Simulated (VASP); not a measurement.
# BAs (F-43m) in VASP: a series of runs

The runs below take BAs through single point, with PBE, HF, HSE06.

All numbers are computed with VASP 6.6.1; they aren't measurements. Logs are shortened: lines on timing, memory, paths and dates and some standing lists are left out, and cuts for length are marked.

## 1. The cell of the first run

It takes space group F-43m (No. 216, cubic). Conventional cell: a = 4.809 Å, b = 4.809 Å, c = 4.809 Å, α = 90.00°, β = 90.00°, γ = 90.00°. Within 2.8 Å of B (site symmetry -43m) lie 4 As at 2.08 Å. As (site symmetry -43m) has 4 B at 2.08 Å within 2.8 Å.

## 2. Single point, PBE

The input, INCAR:

```
PREC = Accurate ; ENCUT = 520
EDIFF = 1E-6 ; ISMEAR = 0
SIGMA = 0.01 ; LREAL = False
LASPH = True ; NELM = 80
ALGO = Normal ; ISIF = 2
LWAVE = False ; LCHARG = True
GGA = PE ; LELF = True
LVHAR = True ; NBANDS = 11
LUSENCCL = False
```

The input, KPOINTS:

```
Automatic mesh
0
Gamma
  6 6 6
```

The input, POSCAR:

```
BAs
1.0
    0.0000000000      2.4044053323      2.4044053323
    2.4044053323      0.0000000000      2.4044053323
    2.4044053323      2.4044053323      0.0000000000
B As
1 1
Direct
    0.0000000000      0.0000000000      0.0000000000
    0.2500000000      0.2500000000      0.2500000000
```

Potentials or basis: VASP PAW PBE potentials, release 64 (B, As).

On the command line:

```bash
$ cat potpaw_PBE.64/B/POTCAR potpaw_PBE.64/As/POTCAR > POTCAR
$ mpirun -np 1 vasp_std > vasp.out
```

OUTCAR:

```text
PREC = Accurate
   ENCUT = 520
   EDIFF = 1E-6
   ISMEAR = 0
   LREAL = False
   LASPH = True
   NELM = 80
   ISIF = 2
   GGA = PE

 ion  position               nearest neighbor table
   1  0.000  0.000  0.000-   2 2.08   2 2.08   2 2.08   2 2.08
   2  0.250  0.250  0.250-   1 2.08   1 2.08   1 2.08   1 2.08

  LATTYP: Found a face centered cubic cell.
 ALAT       =     4.8088106646

  Lattice vectors:

 A1 = (   0.0000000000,   2.4044053323,   2.4044053323)
 A2 = (   2.4044053323,   0.0000000000,   2.4044053323)
 A3 = (   2.4044053323,   2.4044053323,   0.0000000000)

Analysis of symmetry for initial positions (statically):
=====================================================================
 Subroutine PRICEL returns:
 Original cell was already a primitive cell.

 Routine SETGRP: Setting up the symmetry group for a
 face centered cubic supercell.

 Subroutine GETGRP returns: Found 24 space group operations
 (whereof 24 operations were pure point group operations)
 out of a pool of 48 trial point group operations.

The static configuration has the point symmetry T_d .

Analysis of symmetry for dynamics (positions and initial velocities):
=====================================================================
 Subroutine PRICEL returns:
 Original cell was already a primitive cell.

 Routine SETGRP: Setting up the symmetry group for a
 face centered cubic supercell.

 Subroutine GETGRP returns: Found 24 space group operations
 (whereof 24 operations were pure point group operations)
 out of a pool of 48 trial point group operations.

The dynamic configuration has the point symmetry T_d .

 Subroutine INISYM returns: Found 24 space group operations
 (whereof 24 operations are pure point group operations),
 and found     1 'primitive' translations

----------------------------------------------------------------------------------------

                                     Primitive cell

  volume of cell :      27.8005

  direct lattice vectors                    reciprocal lattice vectors
     0.000000000  2.404405332  2.404405332    -0.207951627  0.207951627  0.207951627
     2.404405332  0.000000000  2.404405332     0.207951627 -0.207951627  0.207951627
     2.404405332  2.404405332  0.000000000     0.207951627  0.207951627 -0.207951627

  length of vectors
     3.400342630  3.400342630  3.400342630     0.360182783  0.360182783  0.360182783

  position of ions in fractional coordinates (direct lattice)
     0.000000000  0.000000000  0.000000000
     0.250000000  0.250000000  0.250000000

[... 76 lines left out ...]
   TEBEG  =    0.0;   TEEND  =   0.0 temperature during run
   PSTRESS=    0.0 pullay stress
   NELECT =       8.0000    total number of electrons
   NUPDOWN=      -1.0000    fix difference up-down
   EMIN   =  10.00;   EMAX   =-10.00  energy-range for DOS
   EFERMI =   0.00;   METHOD = LEGACY
   ISMEAR =     0;   SIGMA  =   0.01  broadening in eV -4-tet -1-fermi 0-gaus
   EFERMI_NEDOS =   21; number of points for ismear=-14 and -15
   IALGO  =     38    algorithm
   IMIX   =      4    mixing-type and parameters
     AMIX     =   0.40;   BMIX     =  1.00
     AMIX_MAG =   1.60;   BMIX_MAG =  1.00
  volume/ion in A,a.u.               =      13.90        93.80
  Fermi-wavevector in a.u.,A,eV,Ry     =   1.080821  2.042456 15.893975  1.168174
  Thomas-Fermi vector in A             =   2.216822
   LORBIT       =      0    0 simple, 1 ext, 2 COOP (PROOUT), +10 PAW based schemes
   GGA     = PE    functional components
   LHFCALC =     F    Hartree Fock is set to
   AEXX    =    0.0000 exact exchange contribution
   IVDW    =     0    specifies the selected vdW correction
   LEPSILON=     F    determine dielectric tensor
   LRPA    =     F    only Hartree local field effects (RPA)
 non-spin polarized calculation
 Gauss-broadening in eV      SIGMA  =   0.01
  energy-cutoff  :      520.00
  volume of cell :       27.80
 maximum number of plane-waves:       757
 NGX is ok and might be reduce to    28
   NGX = 13   NGY = 13   NGZ = 13

 number of electron       8.0000000 magnetization

 Free energy of the ion-electron system (eV)
  ---------------------------------------------------
  ext. energy  EPLUGINS =         0.00000000
  ---------------------------------------------------
  free energy    TOTEN  =       -11.39475516 eV

  energy without entropy =      -11.39475516  energy(sigma->0) =      -11.39475516

 E-fermi :   5.9771     XC(G=0): -10.4949

 val. band max:        5.9145085683   @ k =   0.0000   0.0000   0.0000
 cond. band min:       7.2034503699   @ k =   0.3333   0.3333   0.0000
 fundamental gap:      1.2889418016
 Fermi energy:         5.9771143968

 k-point     1 :       0.0000    0.0000    0.0000
  band No.  band energies     occupation
      1      -9.3083      2.00000
      2       5.9145      2.00000
      3       5.9145      2.00000
      4       5.9145      2.00000
      5       9.1638      0.00000
      6       9.1638      0.00000
      7       9.1638      0.00000
      8      10.3499      0.00000
      9      15.4008      0.00000
     10      18.7810      0.00000
     11      18.7810      0.00000
[... 197 lines left out ...]
 k-point    16 :      -0.3333    0.5000    0.1667
  band No.  band energies     occupation
      1      -5.1103      2.00000
      2      -2.1962      2.00000
      3       0.8691      2.00000
      4       1.0632      2.00000
      5       9.6768      0.00000
      6       9.8639      0.00000
      7      14.4325      0.00000
      8      14.6806      0.00000
      9      18.0583      0.00000
     10      21.3272      0.00000
     11      21.5995      0.00000

------------------------ aborting loop because EDIFF is reached ----------------------------------------

  FORCE on cell =-STRESS in cart. coord.  units (eV):
  Direction    XX          YY          ZZ          XY          YZ          ZX
  --------------------------------------------------------------------------------------
  -------------------------------------------------------------------------------------
  Total        0.1148824      0.1148824      0.1148824      0.0000000      0.0000000      0.0000000
  in kB        6.6208095      6.6208095      6.6208095      0.0000000      0.0000000      0.0000000
  external PRESSURE =       6.6208095 kB  Pullay stress =       0.0000000 kB

 VOLUME and BASIS-vectors are now :
 -----------------------------------------------------------------------------
  energy-cutoff  :      520.00
  volume of cell :       27.80
      direct lattice vectors                 reciprocal lattice vectors
     0.000000000  2.404405332  2.404405332    -0.207951627  0.207951627  0.207951627
     2.404405332  0.000000000  2.404405332     0.207951627 -0.207951627  0.207951627
     2.404405332  2.404405332  0.000000000     0.207951627  0.207951627 -0.207951627

 POSITION                                       TOTAL-FORCE (eV/Angst)
 -----------------------------------------------------------------------------------
      0.00000      0.00000      0.00000         0.000000     -0.000000      0.000000
      1.20220      1.20220      1.20220        -0.000000      0.000000     -0.000000
 -----------------------------------------------------------------------------------
    total drift:                               -0.000000     -0.000000     -0.000000

  FREE ENERGIE OF THE ION-ELECTRON SYSTEM (eV)
  ---------------------------------------------------
  free  energy   TOTEN  =       -11.3947551601 eV

  energy  without entropy=      -11.3947551601  energy(sigma->0) =      -11.39475516
```

OSZICAR:

```text
N       E                     dE             d eps       ncg     rms          rms(c)
DAV:   1     0.116850442844E+02    0.11685E+02   -0.36270E+03   352   0.637E+02
DAV:   2    -0.111912085252E+02   -0.22876E+02   -0.22069E+02   478   0.995E+01
DAV:   3    -0.119981413484E+02   -0.80693E+00   -0.80311E+00   436   0.173E+01
DAV:   4    -0.120010249074E+02   -0.28836E-02   -0.28835E-02   408   0.110E+00
DAV:   5    -0.120010292430E+02   -0.43356E-05   -0.43356E-05   426   0.485E-02    0.480E+00
DAV:   6    -0.114562884932E+02    0.54474E+00   -0.15359E+00   370   0.498E+00    0.233E+00
DAV:   7    -0.114008391927E+02    0.55449E-01   -0.17860E-01   415   0.208E+00    0.972E-01
DAV:   8    -0.113942700106E+02    0.65692E-02   -0.20116E-02   388   0.804E-01    0.971E-02
DAV:   9    -0.113945866946E+02   -0.31668E-03   -0.79262E-04   403   0.160E-01    0.569E-02
DAV:  10    -0.113947489321E+02   -0.16224E-03   -0.19846E-04   369   0.859E-02    0.119E-02
DAV:  11    -0.113947548808E+02   -0.59488E-05   -0.54307E-06   423   0.157E-02    0.995E-03
DAV:  12    -0.113947551601E+02   -0.27922E-06   -0.27914E-06   373   0.917E-03
   1 F= -.11394755E+02 E0= -.11394755E+02  d E =-.744648E-21
```

Run time: 21 s. Hardware: 1 × NVIDIA H100 80GB with 1 thread of AMD EPYC 7R13 (Zen 3), shared host; peak memory 1.2 GiB.

Results:

- Free energy: -11.3948 eV
- Pressure: 0.7 GPa
- Band gap on the k mesh: 1.29 eV (least direct gap 3.25 eV)

Levels at points of the mesh, in eV from the valence-band top:
| k point | band 1 | band 2 | band 3 | band 4 | band 5 | band 6 | band 7 | band 8 |
| --- | --- | --- | --- | --- | --- | --- | --- | --- |
| (0.00, 0.00, 0.00) | -15.22 | 0.00 | 0.00 | 0.00 | 3.25 | 3.25 | 3.25 | 4.44 |
| (0.50, 0.00, 0.00) | -12.42 | -8.65 | -1.79 | -1.79 | 2.58 | 4.75 | 4.75 | 8.82 |
| (0.50, 0.50, 0.00) | -11.14 | -8.42 | -4.00 | -4.00 | 1.45 | 1.46 | 11.18 | 11.18 |

A k mesh can miss the band edges.

## 3. Single point, HF

This run uses another cell than the first one, of 13.63 Å³/atom.

The input, POSCAR:

```
BAs
1.0
    0.0000000000      2.3885000000      2.3885000000
    2.3885000000      0.0000000000      2.3885000000
    2.3885000000      2.3885000000      0.0000000000
B As
1 1
Direct
    0.0000000000      0.0000000000      0.0000000000
    0.2500000000      0.2500000000      0.2500000000
```

The input, INCAR.step1:

```
SYSTEM = BAs
PREC = Accurate ; ENCUT = 520
EDIFF = 1E-5 ; ISMEAR = 0
SIGMA = 0.01 ; LREAL = .False.
LASPH = .True. ; NELM = 60
ALGO = Normal ; ISIF = 2
LWAVE = .True. ; LCHARG = .False.
GGA = PE ; NBANDS = 11
LUSENCCL = .False.
```

The input, INCAR.step2:

```
SYSTEM = BAs
PREC = Accurate ; ENCUT = 520
EDIFF = 1E-6 ; ISMEAR = 0
SIGMA = 0.01 ; LREAL = .False.
LASPH = .True. ; NELM = 60
ALGO = Normal ; ISIF = 2
LWAVE = .False. ; LCHARG = .False.
GGA = PE ; LHFCALC = .True.
AEXX = 1.0 ; ALDAC = 0.0
AGGAC = 0.0 ; PRECFOCK = Normal
ISTART = 1 ; NBANDS = 11
LUSENCCL = .False.
```

The input, KPOINTS:

```
Automatic mesh
0
Gamma
  4 4 4
  0 0 0
```

Potentials or basis: VASP PAW PBE potentials, release 64 (B, As).

On the command line:

```bash
$ cat potpaw_PBE.64/B/POTCAR potpaw_PBE.64/As/POTCAR > POTCAR
$ cp INCAR.step1 INCAR
$ mpirun -np 1 vasp_std > vasp.out
$ cp INCAR.step2 INCAR
$ mpirun -np 1 vasp_std > vasp.out
```

It took 6.3 min on 1 × NVIDIA H100 80GB with 1 thread of AMD EPYC 7R13 (Zen 3), shared host; peak memory 1.2 GiB.

Results (log left out):

```yaml
Free_energy: -19.8926 eV
Pressure: 2.5 GPa
Band_gap_on_the_k_mesh: 8.00 eV (least direct gap 10.48 eV)
```

Levels at points of the mesh, in eV from the valence-band top:
| k point | band 1 | band 2 | band 3 | band 4 | band 5 | band 6 | band 7 | band 8 |
| --- | --- | --- | --- | --- | --- | --- | --- | --- |
| (0.00, 0.00, 0.00) | -21.24 | 0.00 | 0.00 | 0.00 | 10.48 | 10.48 | 10.48 | 13.40 |
| (0.50, 0.00, 0.00) | -17.17 | -11.97 | -2.37 | -2.37 | 10.08 | 12.24 | 12.24 | 17.27 |
| (0.50, 0.50, 0.00) | -15.11 | -11.98 | -5.37 | -5.37 | 8.00 | 8.23 | 21.31 | 21.31 |

Caveat: the k points lie up to 0.57 Å⁻¹ apart; the PAW data sets were made with another functional, which shifts forces and pressure a little.

## 4. Single point, HSE06, non-collinear spin, zero start, spin-orbit coupling

This run uses another cell than the first one, of 13.63 Å³/atom.

POSCAR is that of step 3.

The input, INCAR.step1:

```
  PREC = Accurate
  ENCUT = 520
  EDIFF = 1E-5
  ISMEAR = 0
  SIGMA = 0.01
  LREAL = F
  LASPH = T
  NELM = 150
  ALGO = Normal
  ISIF = 2
  LWAVE = T
  MAGMOM = 0 0 0 0 0 0
  LORBIT = 11
  LSORBIT = T
  GGA_COMPAT = F
  LORBMOM = T
  GGA = PE
  NBANDS = 20
  LUSENCCL = F
```

The input, INCAR.step2:

```
  PREC = Accurate
  ENCUT = 520
  EDIFF = 1E-6
  ISMEAR = 0
  SIGMA = 0.01
  LREAL = F
  LASPH = T
  NELM = 150
  ALGO = Normal
  ISIF = 2
  LWAVE = F
  LCHARG = T
  MAGMOM = 0 0 0 0 0 0
  LORBIT = 11
  LSORBIT = T
  GGA_COMPAT = F
  LORBMOM = T
  GGA = PE
  LHFCALC = T
  HFSCREEN = 0.2079
  PRECFOCK = Normal
  LVHAR = T
  ISTART = 1
  NBANDS = 20
  LUSENCCL = F
```

The input, KPOINTS:

```
regular mesh
0
Gamma
  4 4 4
```

On the command line:

```bash
$ cat potpaw_PBE.64/B/POTCAR potpaw_PBE.64/As/POTCAR > POTCAR
$ cp INCAR.step1 INCAR
$ mpirun -np 1 vasp_ncl > vasp.out
$ cp INCAR.step2 INCAR
$ mpirun -np 1 vasp_ncl > vasp.out
```

Wall time 16 min (1 × NVIDIA H100 80GB with 1 thread of AMD EPYC 7R13 (Zen 3), shared host); peak memory 1.3 GiB.

Results (log left out):

```yaml
Free_energy: -13.1019 eV
Pressure: 0.0 GPa
Net_moment: 0.00 μB per cell
Valence_electrons_inside_the_program's_atomic_spheres: B 1.83; As 2.99
```

Moments on the atoms (μB; x, y, z):
```
B   0.00 0.00 0.00
As  0.00 0.00 0.00
```

Caveat: the k points lie up to 0.57 Å⁻¹ apart; the PAW data sets were made with another functional, which shifts forces and pressure a little.

## 5. Overview

| level | spin | cell | k mesh | grid for exact exchange (PRECFOCK) | share of exact exchange | screening parameter | gap on the mesh (eV) | pressure (GPa) |
| --- | --- | --- | --- | --- | --- | --- | --- | --- |
| PBE | off | a = 3.400 Å, angles 60.0°, 2 atoms | 6 × 6 × 6 | - | - | - | 1.29 | 0.7 |
| HF | off | a = 3.378 Å, angles 60.0°, 2 atoms | 4 × 4 × 4 | Normal | 1 | - | 8.00 | 2.5 |
| HSE06 | non-collinear, zero start, SOC | a = 3.378 Å, angles 60.0°, 2 atoms | 4 × 4 × 4 | Normal | 0.25 | 0.2079 1/Å | - | 0.0 |

Alike in all rows: task single point; potentials or basis VASP PAW PBE potentials, release 64 (B, As); cutoff (eV) 520; smearing gaussian 0.01 eV.

Caveats: some runs use coarse meshes; the PAW data sets were made with another functional, which shifts forces and pressure a little (at least some runs).

Absolute energies hang on the potentials; compare differences alone.
